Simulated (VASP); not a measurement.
A run of VASP 6.6.1:

Contents of INCAR:

```
SYSTEM = K3YV2O8
PREC = Accurate
ENCUT = 520
EDIFF = 1E-8
ISMEAR = -1
SIGMA = 0.02
LREAL = .False.
LASPH = .True.
NELM = 60
ALGO = Normal
ISIF = 2
LWAVE = .False.
LCHARG = .False.
GGA = PE
LEFG = .True.
NBANDS = 69
```

Contents of KPOINTS:

```
Automatic mesh
0
Gamma
  5 5 3
  0 0 0
```

POSCAR

```
K3YV2O8
1.0
    5.8889012989      0.0000000000      0.0000000000
   -2.9444506494      5.0999381252      0.0000000000
    0.0000000000      0.0000000000      7.6295000000
K Y V O
3 1 2 8
Direct
    0.6666666667      0.3333333333      0.2931000000
    0.3333333333      0.6666666667      0.7069000000
    0.0000000000      0.0000000000      0.0000000000
    0.0000000000      0.0000000000      0.5000000000
    0.6666666667      0.3333333333      0.7485000000
    0.3333333333      0.6666666667      0.2515000000
    0.6666666667      0.3333333333      0.9587000000
    0.3333333333      0.6666666667      0.0413000000
    0.3504000000      0.1752000000      0.6735000000
    0.8248000000      0.1752000000      0.6735000000
    0.8248000000      0.6496000000      0.6735000000
    0.1752000000      0.3504000000      0.3265000000
    0.1752000000      0.8248000000      0.3265000000
    0.6496000000      0.8248000000      0.3265000000
```

Potentials or basis: VASP PAW PBE potentials, release 64 (K_sv, Y_sv, V_sv, O).

The run is started by

```console
$ cat potpaw_PBE.64/K_sv/POTCAR potpaw_PBE.64/Y_sv/POTCAR potpaw_PBE.64/V_sv/POTCAR potpaw_PBE.64/O/POTCAR > POTCAR
$ mpirun -np 1 vasp_std > vasp.out
```

Hardware: 1 thread of Intel(R) Xeon(R) Platinum 8175M CPU @ 2.50GHz (Skylake/Cascade Lake) (shared host).

How long does it take, and how much memory?

Run time: 12 min on 1 thread of Intel(R) Xeon(R) Platinum 8175M CPU @ 2.50GHz (Skylake/Cascade Lake), on a shared host, peak memory 0.48 GiB. Counts: scf iterations 23, k points 12.
